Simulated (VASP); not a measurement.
# NbRu (Pm-3m) in VASP: single point with r2SCAN

Aim: the single point of NbRu with r2SCAN.

Program: VASP 6.6.1. These are calculated values, not measurements. Logs are shortened: lines on timing, memory, paths and dates and some standing lists are left out, and cuts for length are marked.

### Step 1. The cell of the first run

The structure is cubic, space group Pm-3m (No. 221). The conventional cell has a = 3.160 Å, b = 3.160 Å, c = 3.160 Å, α = 90.00°, β = 90.00°, γ = 90.00°. Nb (site symmetry m-3m) has 8 Ru at 2.74 Å and 6 Nb at 3.16 Å within 3.6 Å. Within 3.6 Å of Ru (site symmetry m-3m) lie 8 Nb at 2.74 Å and 6 Ru at 3.16 Å.

### Step 2. Single point, r2SCAN

Input file POSCAR:

```
NbRu
1.0
    3.1603331323      0.0000000000      0.0000000000
    0.0000000000      3.1603331323      0.0000000000
    0.0000000000      0.0000000000      3.1603331323
Nb Ru
1 1
Direct
    0.0000000000      0.0000000000      0.0000000000
    0.5000000000      0.5000000000      0.5000000000
```

Input file INCAR.step1:

```
PREC = Accurate
ENCUT = 520
ISMEAR = -1
SIGMA = 0.1
LREAL = F
LASPH = T
NELM = 80
NBANDS = 20
GGA = PE
ALGO = Normal
EDIFF = 1E-4
LWAVE = T
LCHARG = F
```

Input file INCAR.step2:

```
PREC = Accurate
ENCUT = 520
EDIFF = 1E-6
ISMEAR = -1
SIGMA = 0.1
LREAL = F
LASPH = T
NELM = 80
ALGO = Normal
ISIF = 2
LWAVE = F
LCHARG = T
METAGGA = R2SCAN
LMIXTAU = T
LELF = T
LVHAR = T
NBANDS = 20
ISTART = 1
```

Input file KPOINTS:

```
regular mesh
0
Gamma
  14 14 14
```

Potentials or basis: VASP PAW PBE potentials, release 64 (Nb_sv, Ru_pv).

Run with:

```sh
> cat potpaw_PBE.64/Nb_sv/POTCAR potpaw_PBE.64/Ru_pv/POTCAR > POTCAR
> cp INCAR.step1 INCAR
> mpirun -np 1 vasp_std > vasp.out
> cp INCAR.step2 INCAR
> mpirun -np 1 vasp_std > vasp.out
```

OUTCAR:

```text
PREC = Accurate
   ENCUT = 520
   EDIFF = 1E-6
   ISMEAR = -1
   LREAL = F
   LASPH = T
   NELM = 80
   ISIF = 2
   METAGGA = R2SCAN
   ISTART = 1

 ion  position               nearest neighbor table
   1  0.000  0.000  0.000-   2 2.74   2 2.74   2 2.74   2 2.74   2 2.74   2 2.74   2 2.74   2 2.74

   2  0.500  0.500  0.500-   1 2.74   1 2.74   1 2.74   1 2.74   1 2.74   1 2.74   1 2.74   1 2.74

  LATTYP: Found a simple cubic cell.
 ALAT       =     3.1603331323

  Lattice vectors:

 A1 = (   3.1603331323,   0.0000000000,   0.0000000000)
 A2 = (   0.0000000000,   3.1603331323,   0.0000000000)
 A3 = (   0.0000000000,   0.0000000000,   3.1603331323)

Analysis of symmetry for initial positions (statically):
=====================================================================
 Subroutine PRICEL returns:
 Original cell was already a primitive cell.

 Routine SETGRP: Setting up the symmetry group for a
 simple cubic supercell.

 Subroutine GETGRP returns: Found 48 space group operations
 (whereof 48 operations were pure point group operations)
 out of a pool of 48 trial point group operations.

The static configuration has the point symmetry O_h .

Analysis of symmetry for dynamics (positions and initial velocities):
=====================================================================
 Subroutine PRICEL returns:
 Original cell was already a primitive cell.

 Routine SETGRP: Setting up the symmetry group for a
 simple cubic supercell.

 Subroutine GETGRP returns: Found 48 space group operations
 (whereof 48 operations were pure point group operations)
 out of a pool of 48 trial point group operations.

The dynamic configuration has the point symmetry O_h .

 Subroutine INISYM returns: Found 48 space group operations
 (whereof 48 operations are pure point group operations),
 and found     1 'primitive' translations

----------------------------------------------------------------------------------------

                                     Primitive cell

  volume of cell :      31.5645

  direct lattice vectors                    reciprocal lattice vectors
     3.160333132  0.000000000  0.000000000     0.316422338  0.000000000  0.000000000
     0.000000000  3.160333132  0.000000000     0.000000000  0.316422338  0.000000000
     0.000000000  0.000000000  3.160333132     0.000000000  0.000000000  0.316422338

  length of vectors
     3.160333132  3.160333132  3.160333132     0.316422338  0.316422338  0.316422338

  position of ions in fractional coordinates (direct lattice)
     0.000000000  0.000000000  0.000000000
     0.500000000  0.500000000  0.500000000

  ion indices of the primitive-cell ions
   primitive index   ion index
                 1           1
                 2           2

----------------------------------------------------------------------------------------

 KPOINTS: regular mesh

Automatic generation of k-mesh.
 Grid dimensions read from file:
 generate k-points for:   14   14   14

 Generating k-lattice:

  Cartesian coordinates                     Fractional coordinates (reciprocal lattice)
     0.022601596  0.000000000  0.000000000     0.071428571  0.000000000  0.000000000
     0.000000000  0.022601596  0.000000000     0.000000000  0.071428571  0.000000000
     0.000000000  0.000000000  0.022601596     0.000000000  0.000000000  0.071428571

  Length of vectors
     0.022601596  0.022601596  0.022601596

  Shift w.r.t. Gamma in fractional coordinates (k-lattice)
     0.000000000  0.000000000  0.000000000

 Subroutine IBZKPT returns following result:
 ===========================================

 Found    120 irreducible k-points:

 Following reciprocal coordinates:
            Coordinates               Weight
  0.000000  0.000000  0.000000      1.000000
  0.071429  0.000000  0.000000      6.000000
  0.142857  0.000000  0.000000      6.000000
  0.214286  0.000000  0.000000      6.000000
  0.285714  0.000000  0.000000      6.000000
  0.357143  0.000000  0.000000      6.000000
[... 16 lines left out ...]
  0.285714  0.214286  0.000000     24.000000
  0.357143  0.214286  0.000000     24.000000
 [... further k-points ...]
   k-points           NKPTS =    120   k-points in BZ     NKDIM =    120   number of bands    NBANDS=     20
   number of dos      NEDOS =    301   number of ions     NIONS =      2
   total plane-waves  NPLWV =  13824
   dimension x,y,z NGX =    24 NGY =   24 NGZ =   24
   dimension x,y,z NGXF=    48 NGYF=   48 NGZF=   48
   ions per type =               1   1
   NGX,Y,Z   is equivalent  to a cutoff of  12.62, 12.62, 12.62 a.u.
   NGXF,Y,Z  is equivalent  to a cutoff of  25.25, 25.25, 25.25 a.u.
 SYSTEM =  unknown system
   PREC   = accura    normal or accurate (medium, high low for compatibility)
   ISTART =      1    job   : 0-new  1-cont  2-samecut
   ICHARG =      0    charge: 1-file 2-atom 10-const
   ISPIN  =      1    spin polarized calculation?
   LNONCOLLINEAR =      F non collinear calculations
   LSORBIT =      F    spin-orbit coupling
   LASPH  =      T    aspherical Exc in radial PAW
   ENCUT  =  520.0 eV  38.22 Ry    6.18 a.u.   5.88  5.88  5.88*2*pi/ulx,y,z
   NELM   =     80;   NELMIN=  2; NELMDL=  0     # of ELM steps
   EDIFF  = 0.1E-05   stopping-criterion for ELM
   LREAL  =      F    real-space projection
   EDIFFG = 0.1E-04   stopping-criterion for IOM
   NSW    =      0    number of steps for IOM
   IBRION =     -1    ionic relax: 0-MD 1-quasi-New 2-CG
   NFREE  =      0    steps in history (QN), initial steepest desc. (CG)
   ISIF   =      2    stress and relaxation
   ISYM   =      2    0-nonsym 1-usesym 2-fastsym
   POTIM  = 0.5000    time-step for ionic-motion
   TEBEG  =    0.0;   TEEND  =   0.0 temperature during run
   PSTRESS=    0.0 pullay stress
   NELECT =      27.0000    total number of electrons
   NUPDOWN=      -1.0000    fix difference up-down
   EMIN   =  10.00;   EMAX   =-10.00  energy-range for DOS
   EFERMI =   0.00;   METHOD = LEGACY
   ISMEAR =    -1;   SIGMA  =   0.10  broadening in eV -4-tet -1-fermi 0-gaus
   EFERMI_NEDOS =   21; number of points for ismear=-14 and -15
   IALGO  =     38    algorithm
   IMIX   =      4    mixing-type and parameters
     AMIX     =   0.40;   BMIX     =  1.00
     AMIX_MAG =   1.60;   BMIX_MAG =  1.00
  volume/ion in A,a.u.               =      15.78       106.50
  Fermi-wavevector in a.u.,A,eV,Ry     =   1.554044  2.936717 32.858774  2.415052
  Thomas-Fermi vector in A             =   2.658187
   LORBIT       =      0    0 simple, 1 ext, 2 COOP (PROOUT), +10 PAW based schemes
   METAGGA = R2SCAN    functional components
   LHFCALC =     F    Hartree Fock is set to
   AEXX    =    0.0000 exact exchange contribution
   IVDW    =     0    specifies the selected vdW correction
   LEPSILON=     F    determine dielectric tensor
   LRPA    =     F    only Hartree local field effects (RPA)
 non-spin polarized calculation
  energy-cutoff  :      520.00
  volume of cell :       31.56
 maximum number of plane-waves:       876
 NGX is ok and might be reduce to    24
   NGX = 11   NGY = 11   NGZ = 11

 number of electron      26.9999994 magnetization

 Free energy of the ion-electron system (eV)
  ---------------------------------------------------
  ext. energy  EPLUGINS =         0.00000000
  ---------------------------------------------------
  free energy    TOTEN  =       -50.73840095 eV

  energy without entropy =      -50.64537301  energy(sigma->0) =      -50.69188698

 E-fermi :  12.7153     XC(G=0): -14.4090

 val. band max:       12.7086609996   @ k =   0.4286   0.2143   0.0000
 cond. band min:      12.7154480481   @ k =   0.4286   0.4286   0.4286
 fundamental gap:      0.0067870486
 Fermi energy:        12.7152561416

 k-point     1 :       0.0000    0.0000    0.0000
  band No.  band energies     occupation
      1     -44.7893      2.00000
      2     -31.8521      2.00000
      3     -31.8521      2.00000
      4     -31.8521      2.00000
      5     -19.9169      2.00000
      6     -19.9169      2.00000
[... 12 lines left out ...]
     19      21.5404      0.00000
     20      21.5404      0.00000

 k-point     2 :       0.0714    0.0000    0.0000
  band No.  band energies     occupation
      1     -44.7878      2.00000
      2     -31.8572      2.00000
      3     -31.8512      2.00000
      4     -31.8512      2.00000
      5     -19.9399      2.00000
      6     -19.9166      2.00000
[... 12 lines left out ...]
     19      21.1940      0.00000
     20      21.9831      0.00000

 k-point     3 :       0.1429    0.0000    0.0000
  band No.  band energies     occupation
      1     -44.7836      2.00000
      2     -31.8714      2.00000
      3     -31.8486      2.00000
      4     -31.8486      2.00000
      5     -20.0041      2.00000
      6     -19.9159      2.00000
[... 12 lines left out ...]
     19      20.3213      0.00000
     20      21.1713      0.00000

 k-point     4 :       0.2143    0.0000    0.0000
  band No.  band energies     occupation
      1     -44.7775      2.00000
      2     -31.8919      2.00000
      3     -31.8450      2.00000
      4     -31.8450      2.00000
      5     -20.0957      2.00000
      6     -19.9148      2.00000
[... 12 lines left out ...]
     19      19.2335      0.00000
     20      21.1707      0.00000

 k-point     5 :       0.2857    0.0000    0.0000
  band No.  band energies     occupation
      1     -44.7708      2.00000
      2     -31.9146      2.00000
      3     -31.8410      2.00000
      4     -31.8410      2.00000
      5     -20.1960      2.00000
      6     -19.9136      2.00000
[... 12 lines left out ...]
     19      18.2136      0.00000
     20      21.1706      0.00000

 k-point     6 :       0.3571    0.0000    0.0000
  band No.  band energies     occupation
      1     -44.7647      2.00000
      2     -31.9348      2.00000
      3     -31.8374      2.00000
      4     -31.8374      2.00000
      5     -20.2851      2.00000
      6     -19.9125      2.00000
[... 12 lines left out ...]
     19      17.5115      0.00000
     20      21.1706      0.00000

 k-point     7 :       0.4286    0.0000    0.0000
  band No.  band energies     occupation
      1     -44.7605      2.00000
      2     -31.9489      2.00000
      3     -31.8349      2.00000
      4     -31.8349      2.00000
      5     -20.3462      2.00000
      6     -19.9118      2.00000
[... 12 lines left out ...]
     19      17.2270      0.00000
     20      21.1705      0.00000
[... 277 lines left out ...]
 k-point    20 :       0.4286    0.1429    0.0000
  band No.  band energies     occupation
      1     -44.7530      2.00000
      2     -31.9521      2.00000
      3     -31.8607      2.00000
      4     -31.8325      2.00000
      5     -20.3263      2.00000
      6     -19.9792      2.00000
[... 12 lines left out ...]
     19      17.3777      0.00000
     20      21.1705      0.00000

 k-point    21 :       0.5000    0.1429    0.0000
  band No.  band energies     occupation
      1     -44.7514      2.00000
      2     -31.9573      2.00000
      3     -31.8603      2.00000
      4     -31.8317      2.00000
      5     -20.3468      2.00000
      6     -19.9781      2.00000
[... 12 lines left out ...]
     19      17.1904      0.00000
     20      21.1705      0.00000

 k-point    22 :       0.2143    0.2143    0.0000
  band No.  band energies     occupation
      1     -44.7643      2.00000
      2     -31.8988      2.00000
      3     -31.8820      2.00000
      4     -31.8389      2.00000
      5     -20.1011      2.00000
      6     -20.0532      2.00000
[... 12 lines left out ...]
     19      20.3113      0.00000
     20      21.4525      0.00000

 k-point    23 :       0.2857    0.2143    0.0000
  band No.  band energies     occupation
      1     -44.7566      2.00000
      2     -31.9187      2.00000
      3     -31.8872      2.00000
      4     -31.8354      2.00000
      5     -20.1736      2.00000
      6     -20.0613      2.00000
[... 12 lines left out ...]
     19      19.4262      0.00000
     20      21.1703      0.00000

 k-point    24 :       0.3571    0.2143    0.0000
  band No.  band energies     occupation
      1     -44.7498      2.00000
      2     -31.9402      2.00000
      3     -31.8880      2.00000
      4     -31.8323      2.00000
      5     -20.2512      2.00000
      6     -20.0552      2.00000
[... 12 lines left out ...]
     19      18.3308      0.00000
     20      21.1704      0.00000

 [... further k-points ...]

------------------------ aborting loop because EDIFF is reached ----------------------------------------

  FORCE on cell =-STRESS in cart. coord.  units (eV):
  Direction    XX          YY          ZZ          XY          YZ          ZX
  --------------------------------------------------------------------------------------
  -------------------------------------------------------------------------------------
  Total        0.0636541      0.0636541      0.0636541     -0.0000000     -0.0000000      0.0000000
  in kB        3.2310098      3.2310098      3.2310098     -0.0000000     -0.0000000      0.0000000
  external PRESSURE =       3.2310098 kB  Pullay stress =       0.0000000 kB

 VOLUME and BASIS-vectors are now :
 -----------------------------------------------------------------------------
  energy-cutoff  :      520.00
  volume of cell :       31.56
      direct lattice vectors                 reciprocal lattice vectors
     3.160333132  0.000000000  0.000000000     0.316422338  0.000000000  0.000000000
     0.000000000  3.160333132  0.000000000     0.000000000  0.316422338  0.000000000
     0.000000000  0.000000000  3.160333132     0.000000000  0.000000000  0.316422338

 POSITION                                       TOTAL-FORCE (eV/Angst)
 -----------------------------------------------------------------------------------
      0.00000      0.00000      0.00000         0.000000      0.000000      0.000000
      1.58017      1.58017      1.58017         0.000000      0.000000      0.000000
 -----------------------------------------------------------------------------------
    total drift:                                0.000000      0.000000     -0.000000

  FREE ENERGIE OF THE ION-ELECTRON SYSTEM (eV)
  ---------------------------------------------------
  free  energy   TOTEN  =       -50.7384009463 eV

  energy  without entropy=      -50.6453730095  energy(sigma->0) =      -50.69188698
```

It took 85 s on 1 thread of Intel Xeon 6975P-C (Granite Rapids), shared host; peak memory 0.2 GiB.

What came out:

```
Free energy            : -50.7384 eV
Pressure               : 0.3 GPa
Band gap on the k mesh : zero (an odd number of electrons rules out a gap without spin polarisation)
```

Caveat: the PAW data sets were made with another functional, which shifts forces and pressure a little.
